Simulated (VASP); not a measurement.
# ScPt3 (Pm-3m) in VASP: notebook

ScPt3 is run at these levels: r2SCAN; tasks: single point, relaxation of the atoms.

Program: VASP 6.6.1. These are calculated values, not measurements. Logs are shortened: lines on timing, memory, paths and dates and some standing lists are left out, and cuts for length are marked.

## Step 1: The cell of the first run

It takes space group Pm-3m (No. 221, cubic). Conventional cell: a = 4.058 Å, b = 4.058 Å, c = 4.058 Å, α = 90.00°, β = 90.00°, γ = 90.00°. Sc (site symmetry m-3m) has 12 Pt at 2.87 Å within 3.8 Å. Pt (site symmetry 4/mmm) has 4 Sc at 2.87 Å and 8 Pt at 2.87 Å within 3.8 Å.

## Step 2: Single point, r2SCAN

Contents of POSCAR:

```
ScPt3
1.0
    4.0579125300      0.0000000000      0.0000000000
    0.0000000000      4.0579125300      0.0000000000
    0.0000000000      0.0000000000      4.0579125300
Sc Pt
1 3
Direct
    0.0000000000      0.0000000000      0.0000000000
    0.0000000000      0.5000000000      0.5000000000
    0.5000000000      0.0000000000      0.5000000000
    0.5000000000      0.5000000000      0.0000000000
```

Contents of INCAR.step1:

```
PREC     = Accurate       # precision mode
ENCUT    = 630            # plane-wave cutoff, eV
ISMEAR   = -1             # smearing method
SIGMA    = 0.1            # smearing width, eV
LREAL    = F              # projectors in reciprocal space
LASPH    = T              # aspherical terms in the spheres
NELM     = 120            # most SCF steps
NBANDS   = 40             # bands
GGA      = PE             # functional
ALGO     = Normal         # electronic algorithm
EDIFF    = 1E-5           # SCF threshold, eV
LWAVE    = T              # write WAVECAR
LCHARG   = F              # write CHGCAR
GGA_COMPAT= F
```

Contents of INCAR.step2:

```
PREC     = Accurate       # precision mode
ENCUT    = 630            # plane-wave cutoff, eV
EDIFF    = 1E-6           # SCF threshold, eV
ISMEAR   = -1             # smearing method
SIGMA    = 0.1            # smearing width, eV
LREAL    = F              # projectors in reciprocal space
LASPH    = T              # aspherical terms in the spheres
NELM     = 120            # most SCF steps
ALGO     = Normal         # electronic algorithm
ISIF     = 2              # what is computed and relaxed
LWAVE    = F              # write WAVECAR
LCHARG   = F              # write CHGCAR
METAGGA  = R2SCAN         # meta-GGA
LMIXTAU  = T            
NBANDS   = 40             # bands
ISTART   = 1            
GGA_COMPAT= F
```

Contents of KPOINTS:

```
regular mesh
0
Gamma
  9 9 9
```

Potentials or basis: VASP PAW PBE potentials, release 64 (Sc_sv, Pt_sv_GW).

The run is started by

```
$ cat potpaw_PBE.64/Sc_sv/POTCAR potpaw_PBE.64/Pt_sv_GW/POTCAR > POTCAR
$ cp INCAR.step1 INCAR
$ mpirun -np 1 vasp_std > vasp.out
$ cp INCAR.step2 INCAR
$ mpirun -np 1 vasp_std > vasp.out
```

OUTCAR:

```text
PREC = Accurate
   ENCUT = 630
   EDIFF = 1E-6
   ISMEAR = -1
   LREAL = F
   LASPH = T
   NELM = 120
   ISIF = 2
   METAGGA = R2SCAN
   ISTART = 1

 ion  position               nearest neighbor table
   1  0.000  0.000  0.000-   2 2.87   3 2.87   4 2.87   2 2.87   3 2.87   2 2.87   4 2.87   2 2.87
                             3 2.87   4 2.87   3 2.87   4 2.87
   2  0.000  0.500  0.500-   1 2.87   3 2.87   4 2.87   1 2.87   4 2.87   1 2.87   3 2.87   1 2.87
                             3 2.87   4 2.87   4 2.87   3 2.87
   3  0.500  0.000  0.500-   1 2.87   2 2.87   4 2.87   1 2.87   4 2.87   2 2.87   4 2.87   4 2.87
                             1 2.87   2 2.87   1 2.87   2 2.87
   4  0.500  0.500  0.000-   1 2.87   2 2.87   3 2.87   2 2.87   3 2.87   1 2.87   3 2.87   3 2.87
                             1 2.87   2 2.87   2 2.87   1 2.87

  LATTYP: Found a simple cubic cell.
 ALAT       =     4.0579125300

  Lattice vectors:

 A1 = (   4.0579125300,   0.0000000000,   0.0000000000)
 A2 = (   0.0000000000,   4.0579125300,   0.0000000000)
 A3 = (   0.0000000000,   0.0000000000,   4.0579125300)

Analysis of symmetry for initial positions (statically):
=====================================================================
 Subroutine PRICEL returns:
 Original cell was already a primitive cell.

 Routine SETGRP: Setting up the symmetry group for a
 simple cubic supercell.

 Subroutine GETGRP returns: Found 48 space group operations
 (whereof 48 operations were pure point group operations)
 out of a pool of 48 trial point group operations.

The static configuration has the point symmetry O_h .

Analysis of symmetry for dynamics (positions and initial velocities):
=====================================================================
 Subroutine PRICEL returns:
 Original cell was already a primitive cell.

 Routine SETGRP: Setting up the symmetry group for a
 simple cubic supercell.

 Subroutine GETGRP returns: Found 48 space group operations
 (whereof 48 operations were pure point group operations)
 out of a pool of 48 trial point group operations.

The dynamic configuration has the point symmetry O_h .

 Subroutine INISYM returns: Found 48 space group operations
 (whereof 48 operations are pure point group operations),
 and found     1 'primitive' translations

----------------------------------------------------------------------------------------

                                     Primitive cell

  volume of cell :      66.8202

  direct lattice vectors                    reciprocal lattice vectors
     4.057912530  0.000000000  0.000000000     0.246432123  0.000000000  0.000000000
     0.000000000  4.057912530  0.000000000     0.000000000  0.246432123  0.000000000
     0.000000000  0.000000000  4.057912530     0.000000000  0.000000000  0.246432123

  length of vectors
     4.057912530  4.057912530  4.057912530     0.246432123  0.246432123  0.246432123

  position of ions in fractional coordinates (direct lattice)
     0.000000000  0.000000000  0.000000000
     0.000000000  0.500000000  0.500000000
     0.500000000  0.000000000  0.500000000
     0.500000000  0.500000000  0.000000000

  ion indices of the primitive-cell ions
   primitive index   ion index
                 1           1
                 2           2
                 3           3
                 4           4

----------------------------------------------------------------------------------------

 KPOINTS: regular mesh

Automatic generation of k-mesh.
 Grid dimensions read from file:
 generate k-points for:    9    9    9

 Generating k-lattice:

  Cartesian coordinates                     Fractional coordinates (reciprocal lattice)
     0.027381347  0.000000000  0.000000000     0.111111111  0.000000000  0.000000000
     0.000000000  0.027381347  0.000000000     0.000000000  0.111111111  0.000000000
     0.000000000  0.000000000  0.027381347     0.000000000  0.000000000  0.111111111

  Length of vectors
     0.027381347  0.027381347  0.027381347

  Shift w.r.t. Gamma in fractional coordinates (k-lattice)
     0.000000000  0.000000000  0.000000000

 Subroutine IBZKPT returns following result:
 ===========================================

 Found     35 irreducible k-points:

 Following reciprocal coordinates:
            Coordinates               Weight
  0.000000  0.000000  0.000000      1.000000
  0.111111  0.000000  0.000000      6.000000
  0.222222  0.000000  0.000000      6.000000
  0.333333  0.000000  0.000000      6.000000
  0.444444  0.000000  0.000000      6.000000
  0.111111  0.111111  0.000000     12.000000
[... 16 lines left out ...]
  0.333333  0.333333  0.111111     24.000000
  0.444444  0.333333  0.111111     48.000000
 [... further k-points ...]
   k-points           NKPTS =     35   k-points in BZ     NKDIM =     35   number of bands    NBANDS=     40
   number of dos      NEDOS =    301   number of ions     NIONS =      4
   total plane-waves  NPLWV =  46656
   dimension x,y,z NGX =    36 NGY =   36 NGZ =   36
   dimension x,y,z NGXF=    72 NGYF=   72 NGZF=   72
   ions per type =               1   3
   NGX,Y,Z   is equivalent  to a cutoff of  14.75, 14.75, 14.75 a.u.
   NGXF,Y,Z  is equivalent  to a cutoff of  29.50, 29.50, 29.50 a.u.
 SYSTEM =  unknown system
   PREC   = accura    normal or accurate (medium, high low for compatibility)
   ISTART =      1    job   : 0-new  1-cont  2-samecut
   ICHARG =      0    charge: 1-file 2-atom 10-const
   ISPIN  =      1    spin polarized calculation?
   LNONCOLLINEAR =      F non collinear calculations
   LSORBIT =      F    spin-orbit coupling
   LASPH  =      T    aspherical Exc in radial PAW
   ENCUT  =  630.0 eV  46.30 Ry    6.80 a.u.   8.30  8.30  8.30*2*pi/ulx,y,z
   NELM   =    120;   NELMIN=  2; NELMDL=  0     # of ELM steps
   EDIFF  = 0.1E-05   stopping-criterion for ELM
   LREAL  =      F    real-space projection
   EDIFFG = 0.1E-04   stopping-criterion for IOM
   NSW    =      0    number of steps for IOM
   IBRION =     -1    ionic relax: 0-MD 1-quasi-New 2-CG
   NFREE  =      0    steps in history (QN), initial steepest desc. (CG)
   ISIF   =      2    stress and relaxation
   ISYM   =      2    0-nonsym 1-usesym 2-fastsym
   POTIM  = 0.5000    time-step for ionic-motion
   TEBEG  =    0.0;   TEEND  =   0.0 temperature during run
   PSTRESS=    0.0 pullay stress
   NELECT =      65.0000    total number of electrons
   NUPDOWN=      -1.0000    fix difference up-down
   EMIN   =  10.00;   EMAX   =-10.00  energy-range for DOS
   EFERMI =   0.00;   METHOD = LEGACY
   ISMEAR =    -1;   SIGMA  =   0.10  broadening in eV -4-tet -1-fermi 0-gaus
   EFERMI_NEDOS =   21; number of points for ismear=-14 and -15
   IALGO  =     38    algorithm
   IMIX   =      4    mixing-type and parameters
     AMIX     =   0.40;   BMIX     =  1.00
     AMIX_MAG =   1.60;   BMIX_MAG =  1.00
  volume/ion in A,a.u.               =      16.71       112.73
  Fermi-wavevector in a.u.,A,eV,Ry     =   1.622096  3.065317 35.799595  2.631196
  Thomas-Fermi vector in A             =   2.715765
   LORBIT       =      0    0 simple, 1 ext, 2 COOP (PROOUT), +10 PAW based schemes
   METAGGA = R2SCAN    functional components
   LHFCALC =     F    Hartree Fock is set to
   AEXX    =    0.0000 exact exchange contribution
   IVDW    =     0    specifies the selected vdW correction
   LEPSILON=     F    determine dielectric tensor
   LRPA    =     F    only Hartree local field effects (RPA)
 non-spin polarized calculation
  energy-cutoff  :      630.00
  volume of cell :       66.82
 maximum number of plane-waves:      2429
 NGX is ok and might be reduce to    36
   NGX = 17   NGY = 17   NGZ = 17

 number of electron      65.0000000 magnetization

 Free energy of the ion-electron system (eV)
  ---------------------------------------------------
  ext. energy  EPLUGINS =         0.00000000
  ---------------------------------------------------
  free energy    TOTEN  =      -170.00026233 eV

  energy without entropy =     -169.91373808  energy(sigma->0) =     -169.95700021

 E-fermi :   8.1613     XC(G=0): -14.0036

 val. band max:        8.1570645234   @ k =   0.4444   0.4444   0.4444
 cond. band min:       8.1824698002   @ k =   0.3333   0.3333   0.3333
 fundamental gap:      0.0254052768
 Fermi energy:         8.1613430829

 k-point     1 :       0.0000    0.0000    0.0000
  band No.  band energies     occupation
      1     -92.1484      2.00000
      2     -92.1249      2.00000
      3     -92.1249      2.00000
      4     -45.8462      2.00000
      5     -45.8462      2.00000
      6     -45.8462      2.00000
[... 32 lines left out ...]
     39      12.4068      0.00000
     40      12.4068      0.00000

 k-point     2 :       0.1111    0.0000    0.0000
  band No.  band energies     occupation
      1     -92.1477      2.00000
      2     -92.1262      2.00000
      3     -92.1255      2.00000
      4     -45.8424      2.00000
      5     -45.8424      2.00000
      6     -45.8400      2.00000
[... 32 lines left out ...]
     39      12.6995      0.00000
     40      12.6995      0.00000

 k-point     3 :       0.2222    0.0000    0.0000
  band No.  band energies     occupation
      1     -92.1458      2.00000
      2     -92.1278      2.00000
      3     -92.1255      2.00000
      4     -45.8315      2.00000
      5     -45.8315      2.00000
      6     -45.8210      2.00000
[... 32 lines left out ...]
     39      13.6590      0.00000
     40      13.6590      0.00000

 k-point     4 :       0.3333    0.0000    0.0000
  band No.  band energies     occupation
      1     -92.1432      2.00000
      2     -92.1303      2.00000
      3     -92.1253      2.00000
      4     -45.8169      2.00000
      5     -45.8169      2.00000
      6     -45.7916      2.00000
[... 32 lines left out ...]
     39      14.9516      0.00000
     40      14.9517      0.00000
[... 772 lines left out ...]
     39      13.7438      0.00000
     40      14.5511      0.00000

 k-point    23 :       0.3333    0.3333    0.1111
  band No.  band energies     occupation
      1     -92.1391      2.00000
      2     -92.1310      2.00000
      3     -92.1286      2.00000
      4     -45.8484      2.00000
      5     -45.7886      2.00000
      6     -45.7572      2.00000
[... 32 lines left out ...]
     39      13.1138      0.00000
     40      14.0724      0.00000

 k-point    24 :       0.4444    0.3333    0.1111
  band No.  band energies     occupation
      1     -92.1371      2.00000
      2     -92.1325      2.00000
      3     -92.1292      2.00000
      4     -45.8445      2.00000
      5     -45.8028      2.00000
      6     -45.7513      2.00000
[... 32 lines left out ...]
     39      13.2414      0.00000
     40      13.5886      0.00000

 [... further k-points ...]

------------------------ aborting loop because EDIFF is reached ----------------------------------------

  FORCE on cell =-STRESS in cart. coord.  units (eV):
  Direction    XX          YY          ZZ          XY          YZ          ZX
  --------------------------------------------------------------------------------------
  -------------------------------------------------------------------------------------
  Total       -4.6283639     -4.6283639     -4.6283639     -0.0000000      0.0000000     -0.0000000
  in kB     -110.9762486   -110.9762486   -110.9762486     -0.0000000      0.0000000     -0.0000000
  external PRESSURE =    -110.9762486 kB  Pullay stress =       0.0000000 kB

 VOLUME and BASIS-vectors are now :
 -----------------------------------------------------------------------------
  energy-cutoff  :      630.00
  volume of cell :       66.82
      direct lattice vectors                 reciprocal lattice vectors
     4.057912530  0.000000000  0.000000000     0.246432123  0.000000000  0.000000000
     0.000000000  4.057912530  0.000000000     0.000000000  0.246432123  0.000000000
     0.000000000  0.000000000  4.057912530     0.000000000  0.000000000  0.246432123

 POSITION                                       TOTAL-FORCE (eV/Angst)
 -----------------------------------------------------------------------------------
      0.00000      0.00000      0.00000         0.000000      0.000000      0.000000
      0.00000      2.02896      2.02896         0.000000      0.000000      0.000000
      2.02896      0.00000      2.02896         0.000000      0.000000      0.000000
      2.02896      2.02896      0.00000         0.000000      0.000000      0.000000
 -----------------------------------------------------------------------------------
    total drift:                                0.000000      0.000000      0.000000

  FREE ENERGIE OF THE ION-ELECTRON SYSTEM (eV)
  ---------------------------------------------------
  free  energy   TOTEN  =      -170.0002623326 eV

  energy  without entropy=     -169.9137380830  energy(sigma->0) =     -169.95700021
```

Run time: 8 min. Hardware: 1 thread of Intel Xeon Platinum 8259CL at 2.50GHz (Skylake/Cascade Lake), shared host; peak memory 0.29 GiB.

What came out:

```yaml
Free_energy: -170.0003 eV
Pressure: -11.1 GPa
Band_gap_on_the_k_mesh: zero (an odd number of electrons rules out a gap without spin polarisation)
```

Caveat: the cell stands under tension; the PAW data sets were made with another functional, which shifts forces and pressure a little; spin-orbit coupling is left out, which moves the levels of the heavy elements.

[end of part 1 of 2]

The gap in the log of VASP goes by the Fermi energy; the results here count the filled bands.